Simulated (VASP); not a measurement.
# A VASP study of Cd2SO (optB86b-vdW): structure first, properties next

What structure does Cd2SO take at this level, and what are its properties? The steps: rough relaxation of the start cell, full relaxation (optB86b-vdW), density, ELF and potential (optB86b-vdW), bands along the symmetry lines (optB86b-vdW), total and projected DOS (optB86b-vdW), band structure (r2SCAN), field gradients at the nuclei (optB86b-vdW), core levels (optB86b-vdW) and band structure (optB86b-vdW) with a changed input. The cell is invented: it takes the structure of a Materials Project entry for Cd2SeS (space group 156 there), with some of its atoms replaced by other elements, volume scaled by an estimate. It may not be a known or stable phase. The atoms of the start are displaced at random from the sites of a P3m1 cell.

Method: optB86b-vdW; plane waves and PAW (Cd, S, O), in the first sound run; inputs show where later runs differ, in VASP 6.6.1.

Report form: the programs' logs are mostly left out.

The structure was built from a prototype and need not be the compound's stable phase.

## (1) Set-up

Before any relaxation, the start is as follows. The structure is triclinic, space group P1 (No. 1). The conventional cell has a = 3.983 Å, b = 3.983 Å, c = 6.494 Å, α = 90.00°, β = 90.00°, γ = 120.00°. Nearest to Cd lie 1 O at 2.39 Å and 3 S at 2.46 to 2.47 Å. Nearest to Cd lie 3 O at 2.39 to 2.43 Å and 1 S at 2.49 Å. Nearest to S lie 4 Cd at 2.46 to 2.49 Å. Nearest to O lie 4 Cd at 2.39 to 2.43 Å. It derives from Cd2SeS. It takes the structure of a Materials Project entry for Cd2SeS (space group 156 there), with some of its atoms replaced by other elements, volume scaled by an estimate. Farther neighbours and most contacts between anions are not listed.

As a file:

```cif
data_structure
_symmetry_space_group_name_H-M 'P1'
_symmetry_Int_Tables_number 1
_cell_length_a 3.9825
_cell_length_b 3.9825
_cell_length_c 6.4940
_cell_angle_alpha 90.000
_cell_angle_beta 90.000
_cell_angle_gamma 120.000
_cell_volume 89.20
loop_
_atom_site_label
_atom_site_type_symbol
_atom_site_symmetry_multiplicity
_atom_site_Wyckoff_symbol
_atom_site_fract_x
_atom_site_fract_y
_atom_site_fract_z
_atom_site_occupancy
Cd1 Cd 1 a 0.00074 0.99799 0.49047 1
Cd2 Cd 1 a 0.34202 0.66925 0.01048 1
S1 S 1 a 0.33238 0.66306 0.62772 1
O1 O 1 a 0.00036 0.00050 0.12299 1
```

## (2) Rough relaxation of the start cell

The start is only an estimate, so a cheap relaxation brings it near a minimum before any careful run. optB86b-vdW pairs nonlocal correlation with a less repulsive exchange of B86b form. LUSE_VDW switches on a nonlocal correlation term for dispersion.

File INCAR:

```
SYSTEM = Cd2SO
PREC = Normal
ENCUT = 520
EDIFF = 1E-05
NELM = 60
ISMEAR = -1
SIGMA = 0.05
LREAL = .FALSE.
ALGO = Fast
GGA = MK
AGGAC = 0
LUSE_VDW = .TRUE.
PARAM1 = 0.1234
PARAM2 = 1
LASPH = .TRUE.
NBANDS = 24
LORBIT = 11
LWAVE = .FALSE.
LCHARG = .FALSE.
KPAR = 2
IBRION = 2
NSW = 40
ISIF = 3
EDIFFG = -0.04
```

File POSCAR:

```
Cd2SO
1.0
    3.9825090000      0.0000000000      0.0000000000
   -1.9912550000      3.4489540000      0.0000000000
    0.0000000000      0.0000000000      6.4939920000
Cd S O
2 1 1
Direct
   -0.0027520000     -0.0007390000      0.4904690000
    0.3272350000      0.6579830000      0.0104750000
    0.3306850000      0.6676240000      0.6277250000
    0.0001360000     -0.0003620000      0.1229950000
```

File KPOINTS:

```
Automatic mesh
0
Gamma
5 5 3
0 0 0
```

Potentials, in the order of the species: Cd, S and O (PBE family, release 64).

Launch:

```sh
mpirun -np 2 vasp_std
```

Wall time 2 min (2 MPI ranks of AMD EPYC 9R45, shared host); peak memory 0.68 GiB; 4 min of CPU time.

The k-mesh is coarse for a metal. This relaxation is a rough one on cheap settings, only to bring the start near its minimum. The PAW data sets were made with PBE, which is usual practice but a small mismatch for other functionals. The electron count would fill whole bands, but the bands touch or overlap. That can be a semimetal, a small gap that the functional closes or, with several bands partly filled, an ordinary metal.

The steps of the relaxation:

| step | energy less that of the first step (eV) | largest force (eV/Å) | pressure (GPa) | volume (Å³) |
| --- | --- | --- | --- | --- |
| 1 | 0.0000 | 1.3300 | -3.37 | 89.20 |
| 2 | -0.1914 | 0.9762 | 0.55 | 83.27 |
| 3 | -0.2066 | 0.7234 | 2.41 | 81.20 |
| 4 | -0.2737 | 0.3982 | 0.71 | 82.64 |
| 5 | -0.2749 | 0.4298 | 0.50 | 82.86 |
| 6 | -0.2846 | 0.1478 | -0.58 | 83.80 |
| 7 | -0.2851 | 0.1655 | -0.47 | 83.62 |
| 8 | -0.2877 | 0.0901 | -0.02 | 83.00 |
| 9 | -0.2880 | 0.0947 | 0.18 | 82.72 |
| 10 | -0.2886 | 0.0306 | 0.01 | 82.86 |

| cell as run | before | after | change |
| --- | --- | --- | --- |
| a (Å) | 3.983 | 3.872 | -2.8 % |
| b (Å) | 3.983 | 3.875 | -2.7 % |
| c (Å) | 6.494 | 6.380 | -1.8 % |
| α (°) | 90.00 | 90.22 | +0.2 % |
| β (°) | 90.00 | 89.99 | -0.0 % |
| γ (°) | 120.00 | 120.04 | +0.0 % |
| volume (Å³/atom) | 22.30 | 20.72 | -7.1 % |

The atoms that moved most (Å, as changes of fractional coordinates times the final cell):

| atom | dx | dy | dz | length |
| --- | --- | --- | --- | --- |
| Cd1 | 0.000 | 0.001 | -0.167 | 0.167 |
| Cd2 | 0.003 | 0.011 | 0.146 | 0.147 |
| S3 | 0.001 | -0.001 | 0.045 | 0.045 |
| O4 | -0.004 | -0.012 | -0.024 | 0.027 |

The relaxed structure:

```xyz
4
Lattice="3.8720 -0.0020 0.0005 -1.9377 3.3553 -0.0076 0.0008 -0.0136 6.3799" Properties=species:S:1:pos:R:3 pbc="T T T"
Cd   -0.0088   -0.0077    2.9617
Cd   -0.0050    2.2182    0.2082
S    -0.0113    2.2298    4.0448
O    -0.0032   -0.0145    0.7610
```

Numbers from this step:

| Item | Value |
| --- | --- |
| electrons | 36 |
| bands | 24 |
| irreducible k-points | 38 |
| symmetry operations | 1 |
| free energy (TOTEN) | -4.148 eV |
| energy at zero smearing | -4.147 eV |
| Fermi energy | 1.183 eV |
| pressure | 0.007074 GPa |
| metallic, judged on the points sampled | yes |
| SCF cycles over all ionic steps | 74 |

It ends with a largest force of 0.031 eV/Å and a pressure of 0.01 GPa.

## (3) Full relaxation (optB86b-vdW)

Properties are meant for the cell that this level of theory prefers, so cell and atoms are relaxed first (ISIF = 3) until forces and stress are small; EDIFFG sets the threshold.

File INCAR:

```
SYSTEM = Cd2SO
PREC = Accurate
ENCUT = 520
EDIFF = 1E-06
NELM = 100
ISMEAR = -1
SIGMA = 0.05
LREAL = .FALSE.
ALGO = Normal
GGA = MK
AGGAC = 0
LUSE_VDW = .TRUE.
PARAM1 = 0.1234
PARAM2 = 1
LASPH = .TRUE.
NBANDS = 24
LORBIT = 11
LWAVE = .FALSE.
LCHARG = .FALSE.
KPAR = 2
IBRION = 2
NSW = 60
ISIF = 3
EDIFFG = -0.01
```

File POSCAR:

```
Cd2SO
1.0
    3.8720399268     -0.0019982275      0.0004909463
   -1.9377426613      3.3552932056     -0.0075856097
    0.0007788422     -0.0135537399      6.3798648728
Cd S O
2 1 1
Direct
    0.9974276595      0.9995712424      0.4642293520
    0.3297147025      0.6614374804      0.0334021005
    0.3309216814      0.6673290530      0.6347592364
    0.9972399567      0.9961682242      0.1192733111
```

File KPOINTS:

```
Automatic mesh
0
Gamma
8 8 4
0 0 0
```

Launch:

```sh
mpirun -np 2 vasp_std
```

Wall time 3.6 min (2 MPI ranks); peak memory 1.2 GiB; 7.2 min of CPU time.

Relaxation path:

| step | energy less that of the first step (eV) | largest force (eV/Å) | pressure (GPa) | volume (Å³) |
| --- | --- | --- | --- | --- |
| 1 | 0.0000 | 0.0303 | 0.01 | 82.86 |
| 2 | -0.0001 | 0.0265 | 0.01 | 82.88 |
| 3 | -0.0002 | 0.0263 | -0.01 | 82.94 |
| 4 | -0.0003 | 0.0160 | -0.01 | 82.94 |
| 5 | -0.0003 | 0.0130 | -0.01 | 82.94 |
| 6 | -0.0003 | 0.0089 | 0.00 | 82.92 |

| cell as run | before | after | change |
| --- | --- | --- | --- |
| a (Å) | 3.872 | 3.871 | -0.0 % |
| b (Å) | 3.875 | 3.869 | -0.1 % |
| c (Å) | 6.380 | 6.395 | +0.2 % |
| α (°) | 90.22 | 90.15 | -0.1 % |
| β (°) | 89.99 | 89.95 | -0.0 % |
| volume (Å³/atom) | 20.72 | 20.73 | +0.1 % |

Final coordinates:

```xyz
4
Lattice="3.8712 -0.0008 0.0018 -1.9363 3.3498 -0.0053 0.0029 -0.0080 6.3951" Properties=species:S:1:pos:R:3 pbc="T T T"
Cd    1.9274    3.3433    2.9658
Cd   -0.0041    2.2165    0.2027
S    -0.0089    2.2297    4.0563
O     1.9311    3.3346    0.7668
```

This step gave:

```
irreducible k-points            : 132
free energy (TOTEN)             : -4.149 eV
energy at zero smearing         : -4.148 eV
Fermi energy                    : 1.231 eV
pressure                        : 0.003768 GPa
SCF cycles over all ionic steps : 40
```

It ends with a largest force of 0.009 eV/Å and a pressure of 0.00 GPa.

## (4) Density, ELF and potential (optB86b-vdW)

A single point on the relaxed cell gives a clean self-consistent state, with density, ELF and potential written out.

INCAR: that of step 3 with these lines changed.

```diff
@@ -18,7 +18,5 @@
 LWAVE = .FALSE.
-LCHARG = .FALSE.
-KPAR = 2
-IBRION = 2
-NSW = 60
-ISIF = 3
-EDIFFG = -0.01
+LCHARG = .TRUE.
+ISIF = 2
+LELF = .TRUE.
+LVHAR = .TRUE.
```

File POSCAR:

```
Cd2SO
1.0
    3.8711698625     -0.0008254752      0.0017547921
   -1.9362965715      3.3497564552     -0.0053111635
    0.0028588627     -0.0079679189      6.3951459825
Cd S O
2 1 1
Direct
    0.9974317822      0.9994323675      0.4643145227
    0.3299560326      0.6618530284      0.0321567231
    0.3309716224      0.6672133620      0.6347432857
    0.9969445628      0.9960072421      0.1204494685
```

KPOINTS is that of step 3.

Launch:

```sh
mpirun -np 2 vasp_std
```

Wall time 58 s (2 MPI ranks); peak memory 0.85 GiB; 1.9 min of CPU time.

Numbers from this step:

* SCF cycles: 14
* pressure: -0.01557 GPa

Valence electrons inside each PAW sphere by angular momentum. Sphere charges, by row:

| atom | s (e) | p (e) | d (e) | tot (e) |
| --- | --- | --- | --- | --- |
| Cd1 | 0.43 | 0.35 | 9.578 | 10.36 |
| Cd2 | 0.367 | 0.242 | 9.598 | 10.21 |
| S3 | 1.332 | 2.405 | 0 | 3.737 |
| O4 | 1.56 | 3.32 | 0 | 4.88 |

ELF in the ac plane at fractional y = 0.662, with atoms of Cd and S within 0.2 Å of it. It is the smooth field of the valence electrons, not physical close to the nuclei.

Values, 23 rows by 14 columns, each cell a mean:
```
0.13 0.21 0.25 0.14 0.06 0.06 0.14 0.26 0.21 0.12 0.08 0.09 0.09 0.09
0.11 0.17 0.23 0.23 0.20 0.20 0.24 0.23 0.17 0.10 0.06 0.04 0.05 0.06
0.10 0.14 0.17 0.19 0.20 0.20 0.19 0.17 0.14 0.09 0.04 0.02 0.02 0.04
0.15 0.25 0.32 0.36 0.37 0.37 0.36 0.31 0.24 0.13 0.05 0.02 0.02 0.05
0.31 0.50 0.65 0.73 0.77 0.76 0.73 0.63 0.49 0.27 0.09 0.03 0.03 0.10
0.51 0.71 0.82 0.85 0.86 0.86 0.85 0.81 0.70 0.45 0.17 0.05 0.05 0.19
0.61 0.78 0.84 0.80 0.72 0.73 0.80 0.84 0.78 0.56 0.24 0.08 0.08 0.25
0.65 0.82 0.83 0.68 0.43 0.45 0.70 0.84 0.82 0.60 0.26 0.10 0.11 0.28
0.61 0.82 0.84 0.68 0.38 0.40 0.69 0.85 0.82 0.56 0.24 0.13 0.14 0.26
0.51 0.77 0.85 0.77 0.61 0.63 0.78 0.85 0.77 0.45 0.20 0.14 0.15 0.21
0.34 0.61 0.79 0.81 0.77 0.77 0.81 0.78 0.60 0.29 0.17 0.17 0.17 0.18
0.23 0.42 0.65 0.73 0.74 0.74 0.73 0.62 0.40 0.20 0.17 0.20 0.20 0.18
0.18 0.26 0.42 0.54 0.57 0.57 0.54 0.40 0.25 0.17 0.19 0.22 0.22 0.19
0.15 0.15 0.20 0.26 0.29 0.28 0.26 0.19 0.15 0.15 0.18 0.21 0.21 0.18
0.11 0.09 0.09 0.10 0.10 0.10 0.10 0.09 0.09 0.12 0.15 0.17 0.17 0.15
0.07 0.06 0.05 0.05 0.05 0.05 0.04 0.05 0.06 0.08 0.10 0.11 0.11 0.10
0.08 0.06 0.06 0.07 0.09 0.09 0.07 0.06 0.06 0.08 0.10 0.12 0.12 0.11
0.11 0.09 0.11 0.14 0.17 0.17 0.14 0.10 0.08 0.11 0.17 0.22 0.22 0.18
0.14 0.12 0.17 0.24 0.28 0.28 0.24 0.16 0.11 0.15 0.26 0.34 0.34 0.26
0.15 0.14 0.23 0.24 0.20 0.20 0.24 0.22 0.13 0.15 0.28 0.39 0.39 0.28
0.14 0.18 0.21 0.10 0.03 0.03 0.10 0.23 0.18 0.13 0.24 0.38 0.37 0.25
0.13 0.21 0.17 0.03 0.00 0.00 0.03 0.20 0.21 0.12 0.18 0.29 0.29 0.19
0.14 0.23 0.19 0.04 0.00 0.00 0.04 0.21 0.22 0.12 0.13 0.19 0.19 0.14
```
Columns run along a (3.9 Å), rows up along c (6.4 Å). Atoms in or near the plane, at fractional coordinates: Cd at (0.33, 0.03), S at (0.33, 0.63).

Electrostatic potential energy in the ac plane at fractional y = 0.662, with atoms of Cd and S within 0.2 Å of it. With pseudopotentials it is smooth inside the atoms' cores, unlike the true potential.

Ten even steps from '0' (-70 eV) to '9' (5 eV), each cell a mean:
```
98877778899999
99887788999999
99988889999999
99999999999999
99998899999999
99864568999999
99620027999999
98400005899999
98400005899999
99620027999999
99864468999999
99998899999889
99999999999889
99999999999999
99999999999999
99999999999999
99999999999999
99999999999999
99888889999999
99877778999999
98777778899999
98777777899999
98777777899999
```
Columns run along a (3.9 Å; values clipped at the 3rd and 97th percentile), rows up along c (6.4 Å). Atoms in or near the plane, at fractional coordinates: Cd at (0.33, 0.03), S at (0.33, 0.63).

Valence density in the ac plane at fractional y = 0.662, with atoms of Cd and S within 0.2 Å of it. It is the smooth field of the valence electrons, not physical close to the nuclei.

Ten steps, logarithmic in the rise over the least value, from '0' (0.0 e/Å³) to '9' (8.3 e/Å³), each cell a mean:
```
13678875311001
12456654210000
01234432100000
01233332100000
12344443210000
13455554310000
23555554321001
34553355421111
34552355432112
34555555422222
23455554322222
22334433222232
22222222222222
11111111112222
10000000011111
00000000001111
00001100000110
11112211111111
11244442111111
22467764222222
23689986322222
24799996421112
24799986421111
```
Columns run along a (3.9 Å), rows up along c (6.4 Å). Atoms in or near the plane, at fractional coordinates: Cd at (0.33, 0.03), S at (0.33, 0.63).

In this run the pressure is -0.02 GPa, small enough to go on; single stress components reach 0.03 GPa.

## (5) Bands along the symmetry lines (optB86b-vdW)

The mesh alone shows little of the dispersion and can miss band extrema, so KPOINTS_OPT adds a path through the symmetry points after the self-consistent cycle.

INCAR: that of step 4 with these lines changed.

```diff
@@ -15,8 +15,6 @@
 LASPH = .TRUE.
-NBANDS = 24
+NBANDS = 32
 LORBIT = 11
 LWAVE = .FALSE.
-LCHARG = .TRUE.
-ISIF = 2
-LELF = .TRUE.
-LVHAR = .TRUE.
+LCHARG = .FALSE.
+KPAR = 2
```

POSCAR is that of step 4.

KPOINTS is that of step 4.

File KPOINTS_OPT:

```
Line mode
16
Line-mode
Reciprocal
  0.00000000   0.00000000   0.50000000 X
  0.00000000   0.00000000   0.00000000 GAMMA

  0.00000000   0.00000000   0.00000000 GAMMA
 -0.50000000   0.00000000   0.00000000 Y

 -0.50000000   0.00000000   0.50000000 L
  0.00000000   0.00000000   0.00000000 GAMMA

  0.00000000   0.00000000   0.00000000 GAMMA
  0.50000000  -0.50000000   0.00000000 Z

  0.50000000  -0.50000000   0.50000000 N
  0.00000000   0.00000000   0.00000000 GAMMA

  0.00000000   0.00000000   0.00000000 GAMMA
  0.00000000  -0.50000000   0.00000000 M

  0.00000000  -0.50000000   0.50000000 R
  0.00000000   0.00000000   0.00000000 GAMMA
```

Launch:

```sh
mpirun -np 2 vasp_std
```

Elapsed: 1.8 min, on 2 MPI ranks; peak memory 1.3 GiB.

Within 0.02 Å the cell has space group Cm; at a tight tolerance a small distortion makes it P1. Spin-orbit coupling is off here; it would split degenerate levels.

Numbers from this step:

```yaml
scf_cycles: 15
bands: 32
pressure: 7.12e-4 GPa
```

The electronic bands at the labelled points (eV, zero at the Fermi level; # counts the bands kept in this run):

| point | #13 | #14 | #15 | #16 | #17 | #18 | #19 | #20 |
| --- | --- | --- | --- | --- | --- | --- | --- | --- |
| X | -1.39 | -1.39 | -0.15 | -0.15 | 1.45 | 2.82 | 5.29 | 7.63 |
| 0.53 of the way | -1.43 | -1.43 | -0.11 | -0.11 | 0.47 | 3.38 | 5.88 | 7.63 |
| Γ | -1.46 | -0.84 | -0.56 | -0.08 | -0.07 | 3.56 | 6.51 | 7.64 |
| 0.47 of the way | -1.99 | -1.86 | -1.04 | -0.47 | 1.18 | 4.68 | 5.75 | 6.96 |
| Y | -2.99 | -2.37 | -1.76 | -0.90 | 3.00 | 4.29 | 4.69 | 5.50 |
| jump to L | -2.16 | -2.00 | -1.55 | -1.12 | 2.72 | 3.91 | 4.81 | 6.06 |
| 0.47 of the way | -2.30 | -1.88 | -1.21 | -0.63 | 1.89 | 4.47 | 5.11 | 6.59 |
| Γ | -1.46 | -0.84 | -0.56 | -0.08 | -0.07 | 3.56 | 6.51 | 7.64 |
| 0.47 of the way | -1.99 | -1.86 | -1.04 | -0.47 | 1.18 | 4.68 | 5.76 | 6.95 |
| Z | -2.99 | -2.37 | -1.76 | -0.90 | 3.01 | 4.30 | 4.69 | 5.51 |
| jump to N | -2.16 | -1.99 | -1.55 | -1.11 | 2.71 | 3.91 | 4.82 | 6.06 |
| 0.47 of the way | -2.30 | -1.88 | -1.21 | -0.63 | 1.89 | 4.46 | 5.12 | 6.60 |
| Γ | -1.46 | -0.84 | -0.56 | -0.08 | -0.07 | 3.56 | 6.51 | 7.64 |
| 0.53 of the way | -2.26 | -1.96 | -1.12 | -0.56 | 1.47 | 4.70 | 5.54 | 6.75 |
| M | -2.98 | -2.37 | -1.76 | -0.91 | 3.00 | 4.29 | 4.70 | 5.47 |
| jump to R | -2.17 | -2.00 | -1.56 | -1.12 | 2.74 | 3.91 | 4.80 | 6.06 |
| 0.53 of the way | -2.05 | -1.81 | -1.16 | -0.53 | 1.54 | 4.35 | 5.75 | 6.38 |
| Γ | -1.46 | -0.84 | -0.56 | -0.08 | -0.07 | 3.56 | 6.51 | 7.64 |

Of the projections kept (Cd, S, O), the largest for each band there, as a share of the weight inside these atoms' spheres; weight between the spheres isn't counted:

| point | #13 | #14 | #15 | #16 | #17 | #18 | #19 | #20 |
| --- | --- | --- | --- | --- | --- | --- | --- | --- |
| X | O 0.80 | O 0.80 | S 0.81 | S 0.81 | Cd 0.50 | Cd 0.38 | Cd 0.71 | Cd 0.94 |
| Γ | O 0.77 | O 0.49 | Cd 0.55 | S 0.74 | S 0.74 | Cd 0.62 | S 0.45 | Cd 0.97 |
| Y | O 0.37 | O 0.72 | O 0.46 | S 0.61 | Cd 0.56 | Cd 0.72 | Cd 0.48 | Cd 0.52 |
| L | O 0.82 | O 0.71 | S 0.49 | S 0.76 | Cd 0.71 | Cd 0.72 | Cd 0.44 | Cd 0.82 |
| Γ | O 0.77 | O 0.49 | Cd 0.55 | S 0.74 | S 0.74 | Cd 0.62 | S 0.45 | Cd 0.97 |
| Z | O 0.37 | O 0.72 | O 0.46 | S 0.61 | Cd 0.56 | Cd 0.72 | Cd 0.48 | Cd 0.52 |

There is no gap at this level: valence and conduction bands touch or overlap by little, or lie apart by less than the smearing. Semilocal levels underestimate gaps, so a small one may be lost here.

## (6) Total and projected DOS (optB86b-vdW)

Here the states are counted by energy and projected on the atoms. The mesh is finer than in the run before.

INCAR: that of step 5 with these lines changed.

```diff
@@ -5,3 +5,3 @@
 NELM = 100
-ISMEAR = -1
+ISMEAR = -5
 SIGMA = 0.05
@@ -20 +20,2 @@
 KPAR = 2
+NEDOS = 2001
```

POSCAR is that of step 5.

File KPOINTS:

```
Automatic mesh
0
Gamma
12 12 6
0 0 0
```

Launch:

```sh
mpirun -np 2 vasp_std
```

Elapsed: 3.8 min, on 2 MPI ranks; peak memory 2.3 GiB; 7.5 min of CPU time.

With tetrahedra the forces and stress of a metal are not exact derivatives of the energy.

Numbers from this step:

```yaml
irreducible_k_points: 436
free_energy_toten: -4.147 eV
fermi_energy: 1.162 eV
pressure: -0.001147 GPa
dos_at_the_fermi_level_one_point_of_the_energy_grid: 0.005613 states/eV/cell
```

The density of states has structure finer than the step of the table below, so its rows give means over 0.5 eV, whole bins alone (the curve runs from -12.0 to 1.98 eV). Peaks (eV: height): total -7.71: 47.0, -7.64: 29.9, -7.40: 30.9, -7.16: 51.9; O p -7.71: 0.746, -4.07: 1.14, -2.08: 1.72, -1.47: 1.91; S p -7.71: 1.19, -3.99: 1.14, -1.47: 1.42, -1.30: 1.27; Cd d -7.71: 40.5, -7.64: 25.9, -7.40: 28.0, -7.16: 49.3; Cd s -3.99: 1.26.

States under -12.0 eV and over 2.0 eV are left out. Density of states against energy, zero at the Fermi level; means over each step; values in states/eV/cell:

| energy (eV) | total | O p | S p | Cd d | Cd s | Cd p | S s |
| --- | --- | --- | --- | --- | --- | --- | --- |
| -8.5 | 0 | 0 | 0 | 0 | 0 | 0 | 0 |
| -8.0 | 1.64 | 0.0225 | 0.0465 | 1.41 | 0.00307 | 0.00183 | 8.3e-4 |
| -7.5 | 24.7 | 0.412 | 0.302 | 21.9 | 0.0598 | 0.0258 | 0.0174 |
| -7.0 | 14.9 | 0.0551 | 0.0333 | 13.8 | 0.0288 | 0.0154 | 0.100 |
| -6.5 | 0.696 | 0.00396 | 0.00196 | 0.607 | 0.00305 | 0.00259 | 0.0336 |
| -6.0 | 0 | 0 | 0 | 0 | 0 | 0 | 0 |
| -5.5 | 0 | 0 | 0 | 0 | 0 | 0 | 0 |
| -5.0 | 0 | 0 | 0 | 0 | 0 | 0 | 0 |
| -4.5 | 0.467 | 0.0778 | 0.0718 | 0.0207 | 0.0735 | 0.0133 | 0.00192 |
| -4.0 | 3.98 | 0.654 | 0.621 | 0.254 | 0.694 | 0.0712 | 0.0209 |
| -3.5 | 1.91 | 0.391 | 0.237 | 0.184 | 0.275 | 0.0423 | 0.0339 |
| -3.0 | 1.71 | 0.523 | 0.169 | 0.132 | 0.120 | 0.0839 | 0.0227 |
| -2.5 | 3.07 | 1.08 | 0.322 | 0.231 | 0.109 | 0.176 | 0.0216 |
| -2.0 | 3.93 | 1.52 | 0.459 | 0.310 | 0.0573 | 0.224 | 0.0137 |
| -1.5 | 4.62 | 1.37 | 0.964 | 0.441 | 0.0348 | 0.235 | 0.0128 |
| -1.0 | 2.74 | 0.445 | 0.911 | 0.260 | 0.0118 | 0.133 | 0.00537 |
| -0.5 | 1.24 | 0.0775 | 0.536 | 0.116 | 0.00776 | 0.0504 | 0.00347 |
| 0.0 | 0.346 | 0.0131 | 0.165 | 0.0331 | 0.00253 | 0.0107 | 4.6e-4 |
| 0.5 | 0.115 | 0.0169 | 0.0142 | 0.00390 | 0.0181 | 0.00334 | 0.00216 |
| 1.0 | 0.221 | 0.0345 | 0.0202 | 0.00436 | 0.0378 | 0.00813 | 0.00442 |
| 1.5 | 0.390 | 0.0561 | 0.0366 | 0.00523 | 0.0671 | 0.0177 | 0.00699 |

The finer mesh and the other smearing move the Fermi level by -0.07 eV from the 8×8×4 run, one measure of the sampling error in the zero of the bands above. Of the states within 0.3 eV of the Fermi level, the largest shares in the PAW spheres are S p 47 % and Cd d 9 %. The rest lies in smaller channels or between the spheres.

(Part 1 of 2 ends here.)

[Lines on the potential files, build, host, timing and source positions are cut from VASP's logs without a mark.]

[Logs are printed without paths, hosts, clocks, repeated set-up lines and the standing remarks that a program may print on its own settings, such as how far it seeks lower states.]

[Hosts, paths, dates, database ids (printed as entryN), source tags and the programs' standing remarks are cut or masked in the printed files.]

[A measured line is paired with the nearest computed mode of its activity, which favours agreement.]

[In band tables of VASP the shares of atoms and orbitals are scaled to a sum of 1 inside the atoms' spheres.]
